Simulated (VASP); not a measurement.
Wanted: the native input for a VASP 6.6.1 run.

- Task: single point
- Functional: r2SCAN
- Potentials or basis: VASP PAW PBE potentials, release 64 (Ba_sv, Cd, Sb)
- Cutoff: 520 eV
- k mesh: 3 × 3 × 2
- Occupations: gaussian, width 0.01 eV
- Spin: no spin polarisation
- Dipole correction: no
- Further INCAR settings: ALGO = Normal; EDIFF = 1e-06; NBANDS = 30

The system is BaCd2Sb2.

```
CELL_PARAMETERS angstrom
4.84401 -0.02101 0.02724
-2.44020 4.30719 -0.12557
0.04600 -0.21830 8.03464
ATOMIC_POSITIONS crystal
Ba 0.00830 0.00611 0.99937
Cd 0.66415 0.32953 0.63647
Cd 0.34284 0.67144 0.37072
Sb 0.66577 0.33716 0.26294
Sb 0.33114 0.66101 0.73408
```

The cell comes from a database or a generator and needn't be the stable form of this composition.

One way to write it, as run:

POSCAR

```
BaCd2Sb2
1.0
    4.8440100000     -0.0210100000      0.0272400000
   -2.4402000000      4.3071900000     -0.1255700000
    0.0460000000     -0.2183000000      8.0346400000
Ba Cd Sb
1 2 2
Direct
    0.0083000000      0.0061100000      0.9993700000
    0.6641500000      0.3295300000      0.6364700000
    0.3428400000      0.6714400000      0.3707200000
    0.6657700000      0.3371600000      0.2629400000
    0.3311400000      0.6610100000      0.7340800000
```

INCAR.step1

```
SYSTEM = BaCd2Sb2
  ALGO = Normal
  EDIFF = 1E-4
  ENCUT = 520
  GGA = PE
  ISMEAR = 0
  LASPH = .TRUE.
  LCHARG = .FALSE.
  LREAL = .FALSE.
  LWAVE = .TRUE.
  NBANDS = 30
  NELM = 100
  PREC = Accurate
  SIGMA = 0.01
```

INCAR.step2

```
SYSTEM = BaCd2Sb2
  ALGO = Normal
  EDIFF = 1E-6
  ENCUT = 520
  ISIF = 2
  ISMEAR = 0
  ISTART = 1
  LASPH = .TRUE.
  LCHARG = .FALSE.
  LMIXTAU = .TRUE.
  LREAL = .FALSE.
  LWAVE = .FALSE.
  METAGGA = R2SCAN
  NBANDS = 30
  NELM = 100
  PREC = Accurate
  SIGMA = 0.01
```

KPOINTS

```
k-points
0
G
  3 3 2
  0 0 0
```

Potentials or basis: VASP PAW PBE potentials, release 64 (Ba_sv, Cd, Sb).

Command:

```sh
$ cat potpaw_PBE.64/Ba_sv/POTCAR potpaw_PBE.64/Cd/POTCAR potpaw_PBE.64/Sb/POTCAR > POTCAR
$ cp INCAR.step1 INCAR
$ mpirun -np 1 vasp_std > vasp.out
$ cp INCAR.step2 INCAR
$ mpirun -np 1 vasp_std > vasp.out
```

It gave:

```json
{"Pressure": "-0.1 GPa", "Largest force": "0.235 eV/Å", "Band gap on the k mesh": "0.00 eV, indirect (least direct gap 0.16 eV)"}
```

Caveat: the k mesh is coarse (spacing up to 0.50 Å⁻¹), so the values aren't converged; the PAW data sets were made with another functional, which shifts forces and pressure a little; spin-orbit coupling is left out, which moves the levels of the heavy elements; an odd mesh through Γ misses points on the zone boundary, where band edges often lie.

It took 2.2 min on 1 thread of Intel(R) Xeon(R) Platinum 8488C (Sapphire Rapids), on a shared host, peak memory 0.33 GiB.
